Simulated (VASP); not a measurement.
# Ti2SnC (P6_3/mmc) in VASP: notebook, part 2 of 2

VASP 6.6.1.

## (4) Single point, PBEsol

This run uses another cell than the first one, of 14.54 Å³/atom.

Input file INCAR:

```
  ALGO = Normal
  EDIFF = 1E-7
  ENCUT = 520
  GGA = PS
  ISIF = 2
  ISMEAR = 0
  LASPH = True
  LCHARG = True
  LELF = True
  LREAL = False
  LVHAR = True
  LWAVE = False
  NBANDS = 52
  NELM = 100
  PREC = Accurate
  SIGMA = 0.1
```

Input file KPOINTS:

```
k-points
0
Gamma
  12 12 4
```

Input file POSCAR:

```
Ti2SnC
1.0
    3.1395666070      0.0000000000      0.0000000000
   -1.5697833035      2.7189444386      0.0000000000
    0.0000000000      0.0000000000     13.6289041388
Ti Sn C
4 2 2
Direct
    0.3333333333      0.6666666667      0.0811081362
    0.3333333333      0.6666666667      0.4188918638
    0.6666666667      0.3333333333      0.5811081362
    0.6666666667      0.3333333333      0.9188918638
    0.3333333333      0.6666666667      0.7500000000
    0.6666666667      0.3333333333      0.2500000000
    0.0000000000      0.0000000000      0.0000000000
    0.0000000000      0.0000000000      0.5000000000
```

Potentials or basis: VASP PAW PBE potentials, release 64 (Ti_sv, Sn_d, C).

On the command line:

```bash
$ cat potpaw_PBE.64/Ti_sv/POTCAR potpaw_PBE.64/Sn_d/POTCAR potpaw_PBE.64/C/POTCAR > POTCAR
$ mpirun -np 1 vasp_std > vasp.out
```

OUTCAR:

```text
EDIFF = 1E-7
   ENCUT = 520
   GGA = PS
   ISIF = 2
   ISMEAR = 0
   LASPH = True
   LREAL = False
   NELM = 100
   PREC = Accurate

 ion  position               nearest neighbor table
   1  0.333  0.667  0.081-   7 2.12   7 2.12   7 2.12   4 2.86   4 2.86   4 2.86   6 2.93   6 2.93
                             6 2.93
   2  0.333  0.667  0.419-   8 2.12   8 2.12   8 2.12   3 2.86   3 2.86   3 2.86   6 2.93   6 2.93
                             6 2.93
   3  0.667  0.333  0.581-   8 2.12   8 2.12   8 2.12   2 2.86   2 2.86   2 2.86   5 2.93   5 2.93
                             5 2.93
   4  0.667  0.333  0.919-   7 2.12   7 2.12   7 2.12   1 2.86   1 2.86   1 2.86   5 2.93   5 2.93
                             5 2.93
   5  0.333  0.667  0.750-   3 2.93   4 2.93   3 2.93   4 2.93   3 2.93   4 2.93
   6  0.667  0.333  0.250-   1 2.93   2 2.93   1 2.93   2 2.93   1 2.93   2 2.93
   7  0.000  0.000  0.000-   1 2.12   4 2.12   4 2.12   1 2.12   4 2.12   1 2.12
   8  0.000  0.000  0.500-   2 2.12   3 2.12   3 2.12   2 2.12   3 2.12   2 2.12

  LATTYP: Found a hexagonal cell.
 ALAT       =     3.1395666070
 C/A-ratio  =     4.3410144917

  Lattice vectors:

 A1 = (   3.1395666070,   0.0000000000,   0.0000000000)
 A2 = (  -1.5697833035,   2.7189444386,   0.0000000000)
 A3 = (   0.0000000000,   0.0000000000,  13.6289041388)

Analysis of symmetry for initial positions (statically):
=====================================================================
 Subroutine PRICEL returns:
 Original cell was already a primitive cell.

 Routine SETGRP: Setting up the symmetry group for a
 hexagonal supercell.

 Subroutine GETGRP returns: Found 24 space group operations
 (whereof 12 operations were pure point group operations)
 out of a pool of 24 trial point group operations.

The static configuration has the point symmetry D_3d.
 The point group associated with its full space group is D_6h.

Analysis of symmetry for dynamics (positions and initial velocities):
=====================================================================
 Subroutine PRICEL returns:
 Original cell was already a primitive cell.

 Routine SETGRP: Setting up the symmetry group for a
 hexagonal supercell.

 Subroutine GETGRP returns: Found 24 space group operations
 (whereof 12 operations were pure point group operations)
 out of a pool of 24 trial point group operations.

The dynamic configuration has the point symmetry D_3d.
 The point group associated with its full space group is D_6h.

 Subroutine INISYM returns: Found 24 space group operations
 (whereof 12 operations are pure point group operations),
 and found     1 'primitive' translations

----------------------------------------------------------------------------------------

                                     Primitive cell

  volume of cell :     116.3405

  direct lattice vectors                    reciprocal lattice vectors
     3.139566607  0.000000000  0.000000000     0.318515300  0.183894894  0.000000000
    -1.569783303  2.718944439  0.000000000     0.000000000  0.367789788  0.000000000
     0.000000000  0.000000000 13.628904139     0.000000000  0.000000000  0.073373471

  length of vectors
     3.139566607  3.139566607 13.628904139     0.367789789  0.367789788  0.073373471

[... 46 lines left out ...]

 Following reciprocal coordinates:
            Coordinates               Weight
  0.000000  0.000000  0.000000      1.000000
  0.083333  0.000000  0.000000      6.000000
  0.166667  0.000000  0.000000      6.000000
  0.250000  0.000000  0.000000      6.000000
  0.333333  0.000000  0.000000      6.000000
  0.416667  0.000000  0.000000      6.000000
[... 16 lines left out ...]
  0.250000  0.000000  0.250000     12.000000
  0.333333  0.000000  0.250000     12.000000
 [... further k-points ...]
   k-points           NKPTS =     57   k-points in BZ     NKDIM =     57   number of bands    NBANDS=     52
   number of dos      NEDOS =    301   number of ions     NIONS =      8
   total plane-waves  NPLWV =  62208
   dimension x,y,z NGX =    24 NGY =   24 NGZ =  108
   dimension x,y,z NGXF=    48 NGYF=   48 NGZF=  216
   ions per type =               4   2   2
   NGX,Y,Z   is equivalent  to a cutoff of  12.71, 12.71, 13.17 a.u.
   NGXF,Y,Z  is equivalent  to a cutoff of  25.42, 25.42, 26.35 a.u.
 SYSTEM =  unknown system
   PREC   = accura    normal or accurate (medium, high low for compatibility)
   ISTART =      0    job   : 0-new  1-cont  2-samecut
   ICHARG =      2    charge: 1-file 2-atom 10-const
   ISPIN  =      1    spin polarized calculation?
   LNONCOLLINEAR =      F non collinear calculations
   LSORBIT =      F    spin-orbit coupling
   LASPH  =      T    aspherical Exc in radial PAW
   ENCUT  =  520.0 eV  38.22 Ry    6.18 a.u.   5.84  5.84 25.34*2*pi/ulx,y,z
   NELM   =    100;   NELMIN=  2; NELMDL= -5     # of ELM steps
   EDIFF  = 0.1E-06   stopping-criterion for ELM
   LREAL  =      F    real-space projection
   EDIFFG = 0.1E-05   stopping-criterion for IOM
   NSW    =      0    number of steps for IOM
   IBRION =     -1    ionic relax: 0-MD 1-quasi-New 2-CG
   NFREE  =      0    steps in history (QN), initial steepest desc. (CG)
   ISIF   =      2    stress and relaxation
   ISYM   =      2    0-nonsym 1-usesym 2-fastsym
   POTIM  = 0.5000    time-step for ionic-motion
   TEBEG  =    0.0;   TEEND  =   0.0 temperature during run
   PSTRESS=    0.0 pullay stress
   NELECT =      84.0000    total number of electrons
   NUPDOWN=      -1.0000    fix difference up-down
   EMIN   =  10.00;   EMAX   =-10.00  energy-range for DOS
   EFERMI =   0.00;   METHOD = LEGACY
   ISMEAR =     0;   SIGMA  =   0.10  broadening in eV -4-tet -1-fermi 0-gaus
   EFERMI_NEDOS =   21; number of points for ismear=-14 and -15
   IALGO  =     38    algorithm
   IMIX   =      4    mixing-type and parameters
     AMIX     =   0.40;   BMIX     =  1.00
     AMIX_MAG =   1.60;   BMIX_MAG =  1.00
  volume/ion in A,a.u.               =      14.54        98.14
  Fermi-wavevector in a.u.,A,eV,Ry     =   1.468670  2.775384 29.347658  2.156992
  Thomas-Fermi vector in A             =   2.584140
   LORBIT       =      0    0 simple, 1 ext, 2 COOP (PROOUT), +10 PAW based schemes
   GGA     = PS    functional components
   LHFCALC =     F    Hartree Fock is set to
   AEXX    =    0.0000 exact exchange contribution
   IVDW    =     0    specifies the selected vdW correction
   LEPSILON=     F    determine dielectric tensor
   LRPA    =     F    only Hartree local field effects (RPA)
 non-spin polarized calculation
 Gauss-broadening in eV      SIGMA  =   0.10
  energy-cutoff  :      520.00
  volume of cell :      116.34
 maximum number of plane-waves:      3158
 NGX is ok and might be reduce to    24
   NGX = 11   NGY = 11   NGZ = 51

 number of electron      84.0000035 magnetization

 Free energy of the ion-electron system (eV)
  ---------------------------------------------------
  ext. energy  EPLUGINS =         0.00000000
  ---------------------------------------------------
  free energy    TOTEN  =       -67.66045039 eV

  energy without entropy =      -67.63983375  energy(sigma->0) =      -67.65014207

 E-fermi :  10.0370     XC(G=0): -12.1219

 val. band max:       10.0287842714   @ k =   0.2500   0.1667   0.5000
 cond. band min:      10.0464872157   @ k =   0.2500   0.2500   0.2500
 fundamental gap:      0.0177029443
 Fermi energy:        10.0370402021

 k-point     1 :       0.0000    0.0000    0.0000
  band No.  band energies     occupation
      1     -46.6741      2.00000
      2     -46.6740      2.00000
      3     -46.5920      2.00000
      4     -46.5919      2.00000
      5     -23.3233      2.00000
      6     -23.3197      2.00000
[... 1309 lines left out ...]
     51      12.2381      0.00000
     52      12.4363      0.00000

 [... further k-points ...]
[... 5 lines left out ...]
  --------------------------------------------------------------------------------------
  -------------------------------------------------------------------------------------
  Total        0.0736843      0.0736843      0.0563523      0.0000000      0.0000000      0.0000000
  in kB        1.0147398      1.0147398      0.7760532      0.0000000      0.0000000      0.0000000
  external PRESSURE =       0.9351776 kB  Pullay stress =       0.0000000 kB

 VOLUME and BASIS-vectors are now :
 -----------------------------------------------------------------------------
  energy-cutoff  :      520.00
  volume of cell :      116.34
      direct lattice vectors                 reciprocal lattice vectors
     3.139566607  0.000000000  0.000000000     0.318515300  0.183894894  0.000000000
    -1.569783303  2.718944439  0.000000000     0.000000000  0.367789788  0.000000000
     0.000000000  0.000000000 13.628904139     0.000000000  0.000000000  0.073373471

 POSITION                                       TOTAL-FORCE (eV/Angst)
 -----------------------------------------------------------------------------------
     -0.00000      1.81263      1.10542         0.000000      0.000000      0.018671
     -0.00000      1.81263      5.70904        -0.000000      0.000000     -0.018671
      1.56978      0.90631      7.91987         0.000000     -0.000000      0.018671
      1.56978      0.90631     12.52349        -0.000000     -0.000000     -0.018671
     -0.00000      1.81263     10.22168         0.000000      0.000000      0.000000
      1.56978      0.90631      3.40723        -0.000000      0.000000      0.000000
      0.00000      0.00000      0.00000         0.000000     -0.000000      0.000000
      0.00000      0.00000      6.81445         0.000000     -0.000000      0.000000
 -----------------------------------------------------------------------------------
    total drift:                                0.000000     -0.000000      0.000000

  FREE ENERGIE OF THE ION-ELECTRON SYSTEM (eV)
  ---------------------------------------------------
  free  energy   TOTEN  =       -67.6604503929 eV

  energy  without entropy=      -67.6398337539  energy(sigma->0) =      -67.65014207
```

Wall time 15 min (1 thread of Intel Xeon 8259CL, shared host); peak memory 0.39 GiB.

Results:

```yaml
Free_energy: -67.6605 eV
Pressure: 0.1 GPa
Largest_force: 0.019 eV/Å
Band_gap_on_the_k_mesh: zero (bands 42 and 43 overlap by 1.14 eV)
```

Forces in eV/Å, atoms in the order of the input:
```
Ti   0.000  0.000  0.019
Ti   0.000  0.000 -0.019
Ti   0.000  0.000  0.019
Ti   0.000  0.000 -0.019
Sn   0.000  0.000  0.000
Sn   0.000  0.000  0.000
C    0.000  0.000  0.000
C    0.000  0.000  0.000
```

Caveat: the PAW data sets were made with another functional, which shifts forces and pressure a little; spin-orbit coupling is left out, which moves the levels of the heavy elements.

## (5) The runs side by side

| cell | gap on the mesh (eV) | pressure (GPa) | largest force (eV/Å) |
| --- | --- | --- | --- |
| a = 3.076, b = 3.076, c = 13.343 Å, angles 90.0, 90.0, 120.0°, 8 atoms, atomic positions A | none | 10.6 | 0.02 |
| a = 3.108, b = 3.108, c = 13.487 Å, angles 90.0, 90.0, 120.0°, 8 atoms, atomic positions B | none | 4.9 | 0.02 |
| a = 3.140, b = 3.140, c = 13.629 Å, angles 90.0, 90.0, 120.0°, 8 atoms, atomic positions C | none | 0.1 | 0.02 |

Alike in all rows: task single point; level PBEsol; potentials or basis VASP PAW PBE potentials, release 64 (Ti_sv, Sn_d, C); no spin polarisation; k mesh 12 × 12 × 4; cutoff (eV) 520; smearing gaussian 0.1 eV.

Caveats: the PAW data sets were made with another functional, which shifts forces and pressure a little; spin-orbit coupling is left out, which moves the levels of the heavy elements; the cell stands under pressure (at least some runs).

Total energies depend on the potentials used, so only differences within one code and one set of settings carry meaning.

The gap in the log of VASP goes by the Fermi energy; the results here count the filled bands.